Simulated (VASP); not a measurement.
# Sr3AsN (Pm-3m) in VASP: single point with r2SCAN

Aim: the single point of Sr3AsN with r2SCAN.

All numbers are computed with VASP 6.6.1; they aren't measurements. Logs are shortened: lines on timing, memory, paths and dates and some standing lists are left out, and cuts for length are marked.

### 1 The cell of the first run

It takes space group Pm-3m (No. 221, cubic). Conventional cell: a = 5.113 Å, b = 5.113 Å, c = 5.113 Å, α = 90.00°, β = 90.00°, γ = 90.00°. Sr (site symmetry 4/mmm) has 2 N at 2.56 Å as nearest neighbours. As (site symmetry m-3m) is surrounded by 12 Sr at 3.62 Å. N (site symmetry m-3m) is surrounded by 6 Sr at 2.56 Å.

The cell comes from a database or a generator and needn't be the stable form of this composition.

### 2 Single point, r2SCAN

POSCAR

```
Sr3AsN
1.0
    5.1131528630      0.0000000000      0.0000000000
    0.0000000000      5.1131528630      0.0000000000
    0.0000000000      0.0000000000      5.1131528630
Sr As N
3 1 1
Direct
    0.0000000000      0.5000000000      0.5000000000
    0.5000000000      0.0000000000      0.5000000000
    0.5000000000      0.5000000000      0.0000000000
    0.0000000000      0.0000000000      0.0000000000
    0.5000000000      0.5000000000      0.5000000000
```

INCAR.step1

```
  ALGO = Normal
  EDIFF = 1E-4
  ENCUT = 520
  GGA = PE
  ISMEAR = -5
  LASPH = True
  LCHARG = False
  LREAL = False
  LWAVE = True
  NELM = 100
  PREC = Accurate
  SIGMA = 0.02
```

INCAR.step2

```
  ALGO = Normal
  EDIFF = 1E-6
  ENCUT = 520
  ISIF = 2
  ISMEAR = 0
  ISTART = 1
  LASPH = True
  LCHARG = False
  LMIXTAU = True
  LORBIT = 11
  LREAL = False
  LWAVE = False
  METAGGA = R2SCAN
  NELM = 100
  PREC = Accurate
  SIGMA = 0.02
```

KPOINTS

```
k-points
0
Gamma
  8 8 8
```

Potentials or basis: VASP PAW PBE potentials, release 64 (Sr_sv, As, N).

Started as:

```bash
cat potpaw_PBE.64/Sr_sv/POTCAR potpaw_PBE.64/As/POTCAR potpaw_PBE.64/N/POTCAR > POTCAR
cp INCAR.step1 INCAR
mpirun -np 1 vasp_std > vasp.out
cp INCAR.step2 INCAR
mpirun -np 1 vasp_std > vasp.out
```

OUTCAR:

```text
EDIFF = 1E-6
   ENCUT = 520
   ISIF = 2
   ISMEAR = 0
   ISTART = 1
   LASPH = True
   LORBIT = 11
   LREAL = False
   METAGGA = R2SCAN
   NELM = 100
   PREC = Accurate

 ion  position               nearest neighbor table
   1  0.000  0.500  0.500-   5 2.56   5 2.56   4 3.62   2 3.62   3 3.62   4 3.62   2 3.62   4 3.62
                             4 3.62   2 3.62   3 3.62   3 3.62   3 3.62   2 3.62
   2  0.500  0.000  0.500-   5 2.56   5 2.56   4 3.62   1 3.62   3 3.62   4 3.62   1 3.62   3 3.62
                             3 3.62   3 3.62   1 3.62   4 3.62   4 3.62   1 3.62
   3  0.500  0.500  0.000-   5 2.56   5 2.56   4 3.62   1 3.62   1 3.62   2 3.62   2 3.62   2 3.62
                             4 3.62   2 3.62   1 3.62   4 3.62   1 3.62   4 3.62
   4  0.000  0.000  0.000-   1 3.62   2 3.62   3 3.62   1 3.62   2 3.62   1 3.62   3 3.62   1 3.62
                             2 3.62   3 3.62   2 3.62   3 3.62
   5  0.500  0.500  0.500-   1 2.56   2 2.56   3 2.56   3 2.56   2 2.56   1 2.56

  LATTYP: Found a simple cubic cell.
 ALAT       =     5.1131528630

  Lattice vectors:

 A1 = (   5.1131528630,   0.0000000000,   0.0000000000)
 A2 = (   0.0000000000,   5.1131528630,   0.0000000000)
 A3 = (   0.0000000000,   0.0000000000,   5.1131528630)

Analysis of symmetry for initial positions (statically):
=====================================================================
 Subroutine PRICEL returns:
 Original cell was already a primitive cell.

 Routine SETGRP: Setting up the symmetry group for a
 simple cubic supercell.

 Subroutine GETGRP returns: Found 48 space group operations
 (whereof 48 operations were pure point group operations)
 out of a pool of 48 trial point group operations.

The static configuration has the point symmetry O_h .

Analysis of symmetry for dynamics (positions and initial velocities):
=====================================================================
 Subroutine PRICEL returns:
 Original cell was already a primitive cell.

 Routine SETGRP: Setting up the symmetry group for a
 simple cubic supercell.

 Subroutine GETGRP returns: Found 48 space group operations
 (whereof 48 operations were pure point group operations)
 out of a pool of 48 trial point group operations.

The dynamic configuration has the point symmetry O_h .

 Subroutine INISYM returns: Found 48 space group operations
 (whereof 48 operations are pure point group operations),
 and found     1 'primitive' translations

----------------------------------------------------------------------------------------

                                     Primitive cell

  volume of cell :     133.6800

  direct lattice vectors                    reciprocal lattice vectors
     5.113152863  0.000000000  0.000000000     0.195574047  0.000000000  0.000000000
     0.000000000  5.113152863  0.000000000     0.000000000  0.195574047  0.000000000
     0.000000000  0.000000000  5.113152863     0.000000000  0.000000000  0.195574047

  length of vectors
     5.113152863  5.113152863  5.113152863     0.195574047  0.195574047  0.195574047

  position of ions in fractional coordinates (direct lattice)
     0.000000000  0.500000000  0.500000000
     0.500000000  0.000000000  0.500000000
     0.500000000  0.500000000  0.000000000
     0.000000000  0.000000000  0.000000000
     0.500000000  0.500000000  0.500000000

  ion indices of the primitive-cell ions
   primitive index   ion index
                 1           1
                 2           2
                 3           3
                 4           4
                 5           5

----------------------------------------------------------------------------------------

 KPOINTS: k-points

Automatic generation of k-mesh.
 Grid dimensions read from file:
 generate k-points for:    8    8    8

 Generating k-lattice:

  Cartesian coordinates                     Fractional coordinates (reciprocal lattice)
     0.024446756  0.000000000  0.000000000     0.125000000  0.000000000  0.000000000
     0.000000000  0.024446756  0.000000000     0.000000000  0.125000000  0.000000000
     0.000000000  0.000000000  0.024446756     0.000000000  0.000000000  0.125000000

  Length of vectors
     0.024446756  0.024446756  0.024446756

  Shift w.r.t. Gamma in fractional coordinates (k-lattice)
     0.000000000  0.000000000  0.000000000

 Subroutine IBZKPT returns following result:
 ===========================================

 Found     35 irreducible k-points:

 Following reciprocal coordinates:
            Coordinates               Weight
  0.000000  0.000000  0.000000      1.000000
  0.125000  0.000000  0.000000      6.000000
  0.250000  0.000000  0.000000      6.000000
  0.375000  0.000000  0.000000      6.000000
  0.500000  0.000000  0.000000      3.000000
  0.125000  0.125000  0.000000     12.000000
[... 16 lines left out ...]
  0.375000  0.375000  0.125000     24.000000
  0.500000  0.375000  0.125000     24.000000
 [... further k-points ...]
   k-points           NKPTS =     35   k-points in BZ     NKDIM =     35   number of bands    NBANDS=     24
   number of dos      NEDOS =    301   number of ions     NIONS =      5
   total plane-waves  NPLWV =  64000
   dimension x,y,z NGX =    40 NGY =   40 NGZ =   40
   dimension x,y,z NGXF=    80 NGYF=   80 NGZF=   80
   ions per type =               3   1   1
   NGX,Y,Z   is equivalent  to a cutoff of  13.01, 13.01, 13.01 a.u.
   NGXF,Y,Z  is equivalent  to a cutoff of  26.01, 26.01, 26.01 a.u.
 SYSTEM =  unknown system
   PREC   = accura    normal or accurate (medium, high low for compatibility)
   ISTART =      1    job   : 0-new  1-cont  2-samecut
   ICHARG =      0    charge: 1-file 2-atom 10-const
   ISPIN  =      1    spin polarized calculation?
   LNONCOLLINEAR =      F non collinear calculations
   LSORBIT =      F    spin-orbit coupling
   LASPH  =      T    aspherical Exc in radial PAW
   ENCUT  =  520.0 eV  38.22 Ry    6.18 a.u.   9.51  9.51  9.51*2*pi/ulx,y,z
   NELM   =    100;   NELMIN=  2; NELMDL=  0     # of ELM steps
   EDIFF  = 0.1E-05   stopping-criterion for ELM
   LREAL  =      F    real-space projection
   EDIFFG = 0.1E-04   stopping-criterion for IOM
   NSW    =      0    number of steps for IOM
   IBRION =     -1    ionic relax: 0-MD 1-quasi-New 2-CG
   NFREE  =      0    steps in history (QN), initial steepest desc. (CG)
   ISIF   =      2    stress and relaxation
   ISYM   =      2    0-nonsym 1-usesym 2-fastsym
   POTIM  = 0.5000    time-step for ionic-motion
   TEBEG  =    0.0;   TEEND  =   0.0 temperature during run
   PSTRESS=    0.0 pullay stress
   NELECT =      40.0000    total number of electrons
   NUPDOWN=      -1.0000    fix difference up-down
   EMIN   =  10.00;   EMAX   =-10.00  energy-range for DOS
   EFERMI =   0.00;   METHOD = LEGACY
   ISMEAR =     0;   SIGMA  =   0.02  broadening in eV -4-tet -1-fermi 0-gaus
   EFERMI_NEDOS =   21; number of points for ismear=-14 and -15
   IALGO  =     38    algorithm
   IMIX   =      4    mixing-type and parameters
     AMIX     =   0.40;   BMIX     =  1.00
     AMIX_MAG =   1.60;   BMIX_MAG =  1.00
  volume/ion in A,a.u.               =      26.74       180.42
  Fermi-wavevector in a.u.,A,eV,Ry     =   1.094980  2.069212 16.313119  1.198980
  Thomas-Fermi vector in A             =   2.231295
   LORBIT       =     11    0 simple, 1 ext, 2 COOP (PROOUT), +10 PAW based schemes
   METAGGA = R2SCAN    functional components
   LHFCALC =     F    Hartree Fock is set to
   AEXX    =    0.0000 exact exchange contribution
   IVDW    =     0    specifies the selected vdW correction
   LEPSILON=     F    determine dielectric tensor
   LRPA    =     F    only Hartree local field effects (RPA)
 non-spin polarized calculation
 Gauss-broadening in eV      SIGMA  =   0.02
  energy-cutoff  :      520.00
  volume of cell :      133.68
 maximum number of plane-waves:      3695
 NGX is ok and might be reduce to    40
   NGX = 19   NGY = 19   NGZ = 19

 number of electron      40.0000001 magnetization

 Free energy of the ion-electron system (eV)
  ---------------------------------------------------
  ext. energy  EPLUGINS =         0.00000000
  ---------------------------------------------------
  free energy    TOTEN  =       -74.53359414 eV

  energy without entropy =      -74.53359414  energy(sigma->0) =      -74.53359414

 E-fermi :   2.9996     XC(G=0):  -9.4846

 val. band max:        2.8644796582   @ k =   0.0000   0.0000   0.0000
 cond. band min:       3.6556736041   @ k =   0.0000   0.0000   0.0000
 fundamental gap:      0.7911939459
 Fermi energy:         2.9995753334

 k-point     1 :       0.0000    0.0000    0.0000
  band No.  band energies     occupation
      1     -33.5361      2.00000
      2     -33.4097      2.00000
      3     -33.4097      2.00000
      4     -15.2761      2.00000
      5     -15.2761      2.00000
      6     -15.2761      2.00000
[... 16 lines left out ...]
     23       3.8448      0.00000
     24       4.6298      0.00000

 k-point     2 :       0.1250    0.0000    0.0000
  band No.  band energies     occupation
      1     -33.5319      2.00000
      2     -33.4139      2.00000
      3     -33.4097      2.00000
      4     -15.2657      2.00000
      5     -15.2626      2.00000
      6     -15.2626      2.00000
[... 16 lines left out ...]
     23       4.4598      0.00000
     24       4.6943      0.00000
[... 565 lines left out ...]
     23       5.9754      0.00000
     24       6.4722      0.00000

 k-point    24 :       0.5000    0.3750    0.1250
  band No.  band energies     occupation
      1     -33.4660      2.00000
      2     -33.4507      2.00000
      3     -33.4361      2.00000
      4     -15.4332      2.00000
      5     -15.3032      2.00000
      6     -15.1453      2.00000
[... 16 lines left out ...]
     23       6.1904      0.00000
     24       6.2473      0.00000

 [... further k-points ...]

------------------------ aborting loop because EDIFF is reached ----------------------------------------

  FORCE on cell =-STRESS in cart. coord.  units (eV):
  Direction    XX          YY          ZZ          XY          YZ          ZX
  --------------------------------------------------------------------------------------
  -------------------------------------------------------------------------------------
  Total       -0.4434952     -0.4434952     -0.4434952     -0.0000000     -0.0000000      0.0000000
  in kB       -5.3153658     -5.3153658     -5.3153658     -0.0000000     -0.0000000      0.0000000
  external PRESSURE =      -5.3153658 kB  Pullay stress =       0.0000000 kB

 VOLUME and BASIS-vectors are now :
 -----------------------------------------------------------------------------
  energy-cutoff  :      520.00
  volume of cell :      133.68
      direct lattice vectors                 reciprocal lattice vectors
     5.113152863  0.000000000  0.000000000     0.195574047  0.000000000  0.000000000
     0.000000000  5.113152863  0.000000000     0.000000000  0.195574047  0.000000000
     0.000000000  0.000000000  5.113152863     0.000000000  0.000000000  0.195574047

 POSITION                                       TOTAL-FORCE (eV/Angst)
 -----------------------------------------------------------------------------------
      0.00000      2.55658      2.55658         0.000000      0.000000      0.000000
      2.55658      0.00000      2.55658         0.000000      0.000000      0.000000
      2.55658      2.55658      0.00000         0.000000      0.000000      0.000000
      0.00000      0.00000      0.00000         0.000000      0.000000      0.000000
      2.55658      2.55658      2.55658         0.000000      0.000000      0.000000
 -----------------------------------------------------------------------------------
    total drift:                                0.000000     -0.000000     -0.000000

  FREE ENERGIE OF THE ION-ELECTRON SYSTEM (eV)
  ---------------------------------------------------
  free  energy   TOTEN  =       -74.5335941376 eV

  energy  without entropy=      -74.5335941376  energy(sigma->0) =      -74.53359414

 total charge

# of ion       s       p       d       tot
------------------------------------------
    1        2.022   5.877   0.235   8.134
    2        2.022   5.877   0.235   8.134
    3        2.022   5.877   0.235   8.134
    4        1.194   1.538   0.002   2.734
    5        1.255   2.391   0.000   3.645
--------------------------------------------------
tot          8.513  21.561   0.707  30.781
```

Run time: 4.9 min. Hardware: 1 thread of Intel Xeon Platinum 8488C (Sapphire Rapids), shared host; peak memory 0.33 GiB.

What came out:

```
Free energy                                           : -74.5336 eV
Pressure                                              : -0.5 GPa
Band gap on the k mesh                                : 0.79 eV, direct
Valence electrons inside the program's atomic spheres : Sr 8.13; As 2.73; N 3.65
```

Levels at points of the mesh, in eV from the valence-band top:
```
           k point  band 17  band 18  band 19  band 20  band 21  band 22  band 23  band 24
(0.00, 0.00, 0.00)    -0.99     0.00     0.00     0.00     0.79     0.79     0.98     1.77
(0.50, 0.00, 0.00)    -1.31    -1.31    -0.53    -0.53     2.06     2.26     2.40     3.44
(0.50, 0.50, 0.00)    -1.56    -1.56    -1.56    -0.83     3.01     3.51     3.51     3.63
(0.50, 0.50, 0.50)    -2.43    -1.54    -1.54    -1.54     2.52     2.52     2.52     3.21
```

Caveat: the PAW data sets were made with another functional, which shifts forces and pressure a little. A k mesh can miss the band edges.
